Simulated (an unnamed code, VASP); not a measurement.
**TaCo2: VASP beside the unnamed code**

One calculation is typed for both programs; each brings its own data sets. How far apart do they land? The two relaxations start from unlike cells of this crystal (the structure described is the unnamed code's start), so only their ends are compared.

Calculated with the unnamed code; plane waves, with VASP 6.6.1 beside it; PBEsol.

### 1. Set-up

Symmetry: Fd-3m, No. 227, cubic system. The conventional cell has a = 6.710 Å, b = 6.710 Å, c = 6.710 Å, α = 90.00°, β = 90.00°, γ = 90.00°. Nearest to Ta lie 12 Co at 2.78 Å and 4 Ta at 2.91 Å. Co has 6 Co at 2.37 Å and 6 Ta at 2.78 Å nearest. Farther neighbours are not listed.

### 2. The unnamed code: relaxation of cell and atoms, PBEsol

The unnamed code runs on its default PAW (the set named soft_2) files.

The relaxed volume is the usual yardstick between codes: in a stiff, nearly cubic crystal its relative difference is about their pressure difference at one cell divided by the bulk modulus.

Input file input.yaml:

```yaml
crystal:
  lattice:
    - [0.0, 3.355, 3.355]
    - [3.355, 0.0, 3.355]
    - [3.355, 3.355, 0.0]
  atoms:
    - { symbol: Ta, position: [0.0, 0.0, 0.0] }
    - { symbol: Ta, position: [0.25, 0.25, 0.25] }
    - { symbol: Co, position: [0.625, 0.625, 0.625], spin: 3.0 }
    - { symbol: Co, position: [0.125, 0.625, 0.625], spin: 3.0 }
    - { symbol: Co, position: [0.625, 0.625, 0.125], spin: -3.0 }
    - { symbol: Co, position: [0.625, 0.125, 0.625], spin: -3.0 }
kpoints:
  mp_grid: { grid: [8, 8, 8] }
hamiltonian:
  xc: pbesol
scf:
  occupations: { method: gaussian, width: 0.1 }
output:
  forces: true
  stress: true
  eigenvalues: true
  populations: true
magnetization:
  spin_polarized: true
relax:
  adjacent_minimum: "off"
  f_tol: 0.005
  max_steps: 60
  cell: { stress_tol: 0.03 }
```

Launch:

```
dft run input.yaml --threads 4 --pin off --max-ram 16384MiB --backend cpu --events-out ev --progress --plain --runs-dir out
```

Numbers of over 12 decimals in the logs are rounded to 6 here.

The program printed:

```text
Engine: dft, x86_64-unknown-linux-gnu
Pseudopotentials: kind: paw
Pseudopotential: Ta, paw, valence charge 13, recommended cutoff 420 eV (normal), Ta.paw
Pseudopotential: Co, paw, valence charge 17, recommended cutoff 420 eV (normal), Co.paw
Functional definition: PBEsol
  exchange = pbesol_x
  correlation = pbesol_c
Crystal: 6 atoms, lattice volume = 75.528 Å³
Basis set: ecut = 420 eV, 1459 PW (Γ), exchange–correlation on 64×64×64 points (8 copies of the dense FFT grid, shifted against one another)
Bands: 64, of which v1, the nominal top of the filled ones, is band 47 counted from 1 (46 counted from 0)
Symmetry: 8 space group operations
Space group: Imma (ITA 74), of the structure as read, at distance tolerance 4.2e-5 Å
Magnetic group: BNS 141.555 (UNI 1215), of the structure as read, at distance tolerance 4.2e-5 Å
k-points: 95 of 512
Non-local potential: Ta, projectors of the file, l = 0: 3, l = 1: 2, l = 2: 2, l = 3: 1
Non-local potential: Co, projectors of the file, l = 0: 3, l = 1: 2, l = 2: 3, l = 3: 1
PAW form: soft (Blöchl's): semilocal exchange-correlation on the pseudo side does not see the compensation charge
PAW frozen core: Ta, regenerated for the run's functional, and the local potential with it (the file was generated under x = pbe(κ = 0.804, μ = 0.219515), c = pbe(β = 0.066725))
PAW frozen core: Co, regenerated for the run's functional, and the local potential with it (the file was generated under x = pbe(κ = 0.804, μ = 0.219515), c = pbe(β = 0.066725))
PAW one-centre angular grid: Ta, 590 points (default); XC on 64 Gauss nodes
PAW one-centre angular grid: Co, 590 points (default); XC on 64 Gauss nodes
Initial density: superposition of atomic densities (chi_scale 0.1, normalization cell)
Starting moments: Σ|m| = 12 μB on 4 of 6 sites
Starting magnetic order: altermagnet, d-wave, planar spin-momentum locking; spin-degenerate planes through Γ normal to [1 -1 1], [1 1 -1] of the run's lattice
Initial wavefunctions: pseudopotential atomic-orbital guess
Functional: x = pbesol(κ = 0.804, μ = 0.123457), c = pbesol(β = 0.046)
SCF iter   1: F=—  HF=-39983.525304 eV  |F-HF|=—  |Δ(HF+E_count)|=         —  Δρ=9.25e-2 (↑9.25e-2 ↓9.25e-2)  dr2=9.78e0  dr2_m=2.18e0  M=0.000 μB ∫|m|=9.317 μB  β_m=0.30  ethr=3.10e-3  ⟨swp⟩=4.9  Hψ=37207  notcnv=0  defer=600
Mixer restart at iter 1: flushing history
preconditioner: auto → Kerker (q_TF=auto, 2.830 Å⁻¹)  [metal: Δε(μ)=0.013 eV  Ē_g=8.129 eV  σ=0.100 eV  W_gap=0.07  n_scr=26 (ndim 8)  ℏωp=29.0 eV  f_vac=0.000  D(μ)=4.21/eV (n_scr^D=50)]
spin=Collinear: Kerker preconditioning applied to the charge; magnetization (m = ρ↑ − ρ↓) channel mixes plain (no charge-response kernel on spin).
SCF iter   2: F=—  HF=-39980.401357 eV  |F-HF|=—  |Δ(HF+E_count)|=    3.12e0  Δρ=5.97e-2 (↑5.97e-2 ↓5.97e-2)  dr2=1.78e0  dr2_m=2.15e0  M=-0.000 μB ∫|m|=8.627 μB  β_m=0.41  ethr=3.10e-3  ⟨swp⟩=2.3  Hψ=19572  notcnv=0  defer=1976
SCF iter   3: F=—  HF=-39982.087921 eV  |F-HF|=—  |Δ(HF+E_count)|=    1.69e0  Δρ=5.87e-2 (↑5.87e-2 ↓5.87e-2)  dr2=2.01e0  dr2_m=2.14e0  M=0.000 μB ∫|m|=7.850 μB  β_m=0.34  ethr=1.89e-3  ⟨swp⟩=2.0  Hψ=13926  notcnv=0  defer=1982
SCF iter   4: F=—  HF=-39984.324879 eV  |F-HF|=—  |Δ(HF+E_count)|=    2.24e0  Δρ=4.79e-2 (↑4.78e-2 ↓4.79e-2)  dr2=1.26e0  dr2_m=1.46e0  M=-0.000 μB ∫|m|=6.845 μB  β_m=0.23  ethr=1.89e-3  ⟨swp⟩=2.5  Hψ=16556  notcnv=0  defer=1960
SCF iter   5: F=—  HF=-39985.254091 eV  |F-HF|=—  |Δ(HF+E_count)|=   9.29e-1  Δρ=3.25e-2 (↑3.25e-2 ↓3.24e-2)  dr2=4.66e-1  dr2_m=5.57e-1  M=0.000 μB ∫|m|=6.302 μB  β_m=0.93  ethr=1.34e-3  ⟨swp⟩=2.2  Hψ=15741  notcnv=0  defer=1842
SCF iter   6: F=—  HF=-39986.253465 eV  |F-HF|=—  |Δ(HF+E_count)|=   9.99e-1  Δρ=3.14e-2 (↑3.10e-2 ↓3.14e-2)  dr2=1.96e0  dr2_m=1.55e-1  M=0.000 μB ∫|m|=3.407 μB  β_m=0.96  ethr=4.96e-4  ⟨swp⟩=3.1  Hψ=22211  notcnv=0  defer=1762
SCF iter   7: F=—  HF=-39986.585631 eV  |F-HF|=—  |Δ(HF+E_count)|=         —  Δρ=4.03e-2 (↑4.03e-2 ↓3.90e-2)  dr2=1.31e0  dr2_m=7.58e-1  M=-0.000 μB ∫|m|=1.288 μB  β_m=0.96  ethr=4.96e-4  ⟨swp⟩=2.5  Hψ=15396  notcnv=0  defer=1585
Mixer restart at iter 7: flushing history
SCF iter   8: F=—  HF=-39986.896672 eV  |F-HF|=—  |Δ(HF+E_count)|=   3.11e-1  Δρ=4.61e-2 (↑4.46e-2 ↓4.61e-2)  dr2=2.95e0  dr2_m=2.52e-1  M=-0.005 μB ∫|m|=0.624 μB  β_m=0.85  ethr=4.96e-4  ⟨swp⟩=3.0  Hψ=24524  notcnv=0  defer=1584
SCF iter   9: F=—  HF=-39986.722167 eV  |F-HF|=—  |Δ(HF+E_count)|=   1.75e-1  Δρ=3.00e-2 (↑3.00e-2 ↓2.86e-2)  dr2=1.27e0  dr2_m=1.40e-1  M=-0.008 μB ∫|m|=0.523 μB  β_m=0.77  ethr=4.96e-4  ⟨swp⟩=3.0  Hψ=25841  notcnv=0  defer=1659
SCF iter  10: F=—  HF=-39986.514749 eV  |F-HF|=—  |Δ(HF+E_count)|=   2.07e-1  Δρ=6.59e-3 (↑6.59e-3 ↓6.59e-3)  dr2=9.38e-3  dr2_m=2.43e-2  M=-0.018 μB ∫|m|=0.197 μB  β_m=0.89  ethr=4.96e-4  ⟨swp⟩=2.2  Hψ=19521  notcnv=0  defer=1624
[...]
SCF iter   3: F=—  HF=-39986.578569 eV  |F-HF|=—  |Δ(HF+E_count)|=  7.57e-10  Δρ=6.72e-7 (↑3.12e-7 ↓6.72e-7)  dr2=3.14e-10  dr2_m=4.73e-11  M=-1.028 μB ∫|m|=1.207 μB  β_m=0.65  ethr=1.28e-12  ⟨swp⟩=2.0  Hψ=16215  notcnv=0
SCF iter   4: F=—  HF=-39986.578569 eV  |F-HF|=—  |Δ(HF+E_count)|=  8.73e-11  Δρ=2.84e-7 (↑1.28e-7 ↓2.84e-7)  dr2=4.73e-11  dr2_m=1.27e-11  M=-1.028 μB ∫|m|=1.207 μB  β_m=0.82  ethr=1.00e-12  ⟨swp⟩=1.0  Hψ=12160  notcnv=0
SCF iter   5: F=—  HF=-39986.578569 eV  |F-HF|=—  |Δ(HF+E_count)|=  1.46e-11  Δρ=1.16e-7 (↑1.09e-7 ↓1.16e-7)  dr2=4.87e-12  dr2_m=7.28e-12  M=-1.028 μB ∫|m|=1.207 μB  β_m=0.91  ethr=1.00e-12  ⟨swp⟩=1.0  Hψ=12160  notcnv=0
SCF iter   6: F=—  HF=-39986.578569 eV  |F-HF|=—  |Δ(HF+E_count)|=  1.46e-11  Δρ=2.58e-7 (↑1.51e-7 ↓2.58e-7)  dr2=6.62e-11  dr2_m=5.75e-12  M=-1.028 μB ∫|m|=1.207 μB  β_m=0.76  ethr=1.00e-12  ⟨swp⟩=1.0  Hψ=12160  notcnv=0  recentre
SCF iter   7: F=—  HF=-39986.578569 eV  |F-HF|=—  |Δ(HF+E_count)|=  2.18e-11  Δρ=2.18e-7 (↑1.11e-7 ↓2.18e-7)  dr2=4.05e-11  dr2_m=4.10e-12  M=-1.028 μB ∫|m|=1.207 μB  β_m=0.63  ethr=1.00e-12  ⟨swp⟩=1.0  Hψ=12160  notcnv=0
SCF iter   8: F=—  HF=-39986.578569 eV  |F-HF|=—  |Δ(HF+E_count)|=  2.18e-11  Δρ=1.59e-7 (↑9.23e-8 ↓1.59e-7)  dr2=2.44e-11  dr2_m=1.59e-12  M=-1.028 μB ∫|m|=1.207 μB  β_m=0.81  ethr=1.00e-12  ⟨swp⟩=1.0  Hψ=12160  notcnv=0
SCF iter   9: F=—  HF=-39986.578569 eV  |F-HF|=—  |Δ(HF+E_count)|=  2.18e-11  Δρ=1.14e-7 (↑7.13e-8 ↓1.14e-7)  dr2=1.30e-11  dr2_m=6.32e-13  M=-1.028 μB ∫|m|=1.207 μB  β_m=0.75  ethr=1.00e-12  ⟨swp⟩=1.0  Hψ=12160  notcnv=0
SCF iter  10: F=-39986.578569 eV  HF=-39986.578569 eV  |F-HF|=0.00e0  |Δ(HF+E_count)|=  7.28e-12  Δρ=6.00e-8 (↑6.00e-8 ↓3.30e-8)  dr2=5.13e-12  dr2_m=1.96e-13  M=-1.028 μB ∫|m|=1.207 μB  ethr=1.00e-12  ⟨swp⟩=4.0  Hψ=47224  notcnv=0
the starting moments were not kept: 2 of 4 ended reversed and 2 kept their direction, counting a site from 0.1 of the cell's largest site moment. The largest reversed, site 2 (counted from 0, in the order of the report's site_moments_mub), started with +3.0 μB and closes at -2.8e-1 μB in its sphere. The starting moments cancel, and the net magnetisation is 1.1e0 μB in size, over 0.1 of its absolute magnetisation of 1.2e0 μB.
SCF 6 converged in 10 iterations: F = -39986.578569 eV  dr2 = 5.13e-12
relax step   6: F+E_penalty+E_count = -39986.57856941 eV  Δ(F+E_penalty+E_count) = -1.615e-9 eV  max|allowed force component| = 8.083e-7 eV/Å  Δτ_max = 0.0000 Å  P = -0.001 GPa  Ω = 73.279 Å³  stress off target by 5.57e-4 GPa  SCF on the basis re-selected at this cell (its energy is not comparable with the rows above)  (10 SCF iters)
basis re-selected at this cell: Δ(F+E_penalty+E_count) = -1.615e-9 eV, ΔP = -0.000 GPa vs the last step (what re-selecting the basis moved, of the pressure what is left beyond the Pulay correction that the steps carried, after the strain that the cell walked since its last selection, with what the two solves' SCF thresholds leave and, on support functions, any second-order correction that the steps lacked; it is no m [...]
SCF converged after 10 iterations
Magnetization: -1.0277 μB (46.4861 up, 47.5139 down)
Absolute magnetization: 1.2072 μB (∫|ρ↑−ρ↓|, with the PAW one-centre terms)
Spin contamination: 0.0249 ħ² per cell (⟨S²⟩ above its minimum at these occupations)
Per-site moments (μB) at R_I (Å): [(0.027206, 1.135996), (0.027206, 1.135996), (-0.276170, 0.968781), (-0.276170, 0.968781), (-0.276169, 0.968781), (-0.276169, 0.968781)]
Free energy (F): -39986.578569 eV
Harris-Foulkes:  -39986.578569 eV  (|F-HF|=0.00e0)
Internal energy: -39986.537037 eV  (E = F + TS)
E sigma→0 (E₀):  -39986.557803 eV
Entropy (-TS):   -0.041532 eV (-6.922 meV/atom)
Fermi energy:    20.579661 eV
--- Per-component energies (eV) ---
  E_band       = -1023.606442
  E_kinetic    = 2563.714868
  E_local      = -13475.771095  (includes V_loc(G=0)·N_el)
  E_nonlocal   = 1844.520856
  E_hartree    = 5725.187827
  E_xc         = -1072.218945
  E_vxc        = -1235.319133  (∫ρ·V_xc dr)
  E_paw        = -22469.656505  (= ΣΔE_a)
  E_vpaw       = -2171.127695  (= ΣTr[D̂ρ^β])
  E_aug_tail   = 0.000404  (compensation charges beyond the density's cutoff)
  E_ewald      = -13103.495418
  E_core_change = 1.180970  (= ΣΔE_core)
  E_smearing   = -0.041532  (= −TS)
  E_closure    = -0.000000  (closes the sum)
  Σ components = -39986.578569   (vs F -39986.578569, Δ=0.00e0)
--- Forces (eV/Å), atoms counted from 1 ---
  atom   1  Ta    -0.00000081     0.00000000    -0.00000000
  atom   2  Ta     0.00000081    -0.00000000     0.00000000
  atom   3  Co    -0.00000000    -0.00000000    -0.00000000
  atom   4  Co    -0.00000000    -0.00000000     0.00000000
  atom   5  Co     0.00000000     0.00000000     0.00000000
  atom   6  Co     0.00000000    -0.00000000    -0.00000000
  max |Σ_I F_I| component: 3.33e-27 eV/Å
--- Stress (GPa, compression-positive) ---
       -0.000546      -0.000000       0.000000
       -0.000000      -0.000546       0.000011
        0.000000       0.000011      -0.000546
  P = ⅓ Tr σ = -0.0005 GPa (-0.005 kbar)
--- Band table (eV; the first three rows and the last of 190) ---
  k-point 0 ↑: bands = [... 43 lower, 19.9447, 20.0506, 20.0506, 20.0506, 21.4634, 21.4634, 21.4634, 21.5612, ... 13 higher]
  k-point 1 ↑: bands = [... 43 lower, 19.9680, 20.0401, 20.1560, 20.1560, 20.6389, 21.4295, 21.4295, 21.4634, ... 13 higher]
  k-point 2 ↑: bands = [... 43 lower, 20.0035, 20.0149, 20.1399, 20.4208, 20.4208, 21.1292, 21.1292, 21.4633, ... 13 higher]
  k-point 94 ↓: bands = [... 43 lower, 19.3220, 20.1369, 20.1369, 20.5033, 20.5033, 21.3266, 21.3266, 21.6291, ... 13 higher]
--- Relaxed structure (4 steps of the walk, 4 accepted, 2 SCFs on fresh bases) ---
  F+E_penalty+E_count = -39986.57856941 eV   max|allowed force component| = 8.083e-7 eV/Å   (the final SCF, on the basis selected at the relaxed cell)
  cell:  # Å, volume = 73.2790 Å³
    - [0, 3.321364, 3.321364]
    - [3.321365, -1.0385515854146379e-7, 3.321365]
    - [3.321365, 3.321365, -1.0385515854146379e-7]
  atoms:
    - { symbol: Ta, position: [-5.8403228391919126e-9, 5.840322839191912e-9, 5.840322839191912e-9] }
    - { symbol: Ta, position: [0.250000, 0.250000, 0.250000] }
    - { symbol: Co, position: [0.625000, 0.625, 0.625000] }
    - { symbol: Co, position: [0.125, 0.625, 0.625] }
    - { symbol: Co, position: [0.625000, 0.625, 0.125] }
    - { symbol: Co, position: [0.625000, 0.125, 0.625] }
--- Löwdin populations: 6 sites ---
  site symbol       q [e]    m [muB]
     0     Ta     13.0151     0.0268
     1     Ta     13.0151     0.0268
     2     Co     16.7330    -0.2729
     3     Co     16.7330    -0.2729
     4     Co     16.7330    -0.2729
     5     Co     16.7330    -0.2729
  spilling = 0.011040 (of n_electrons = 94.000000)
```

The job ended after 99 s (4 threads of AMD EPYC 9R14 (Zen 4), shared host; peak memory 1.1 GiB).

The column dr2 measures how far the density is from self-consistency, as an energy; F and HF (Harris–Foulkes) agree once it is small.

(Part 1 of 2 ends here.)

[Lines on the potential files, build, host, timing and source positions are cut from VASP's logs without a mark.]

[Logs are printed without paths, hosts, clocks, repeated set-up lines and the standing remarks that a program may print on its own settings, such as how far it seeks lower states.]

[Hosts, paths, dates, database ids (printed as entryN), source tags and the programs' standing remarks are cut or masked in the printed files.]

[VASP runs that did not converge can be left out without a line of their own.]
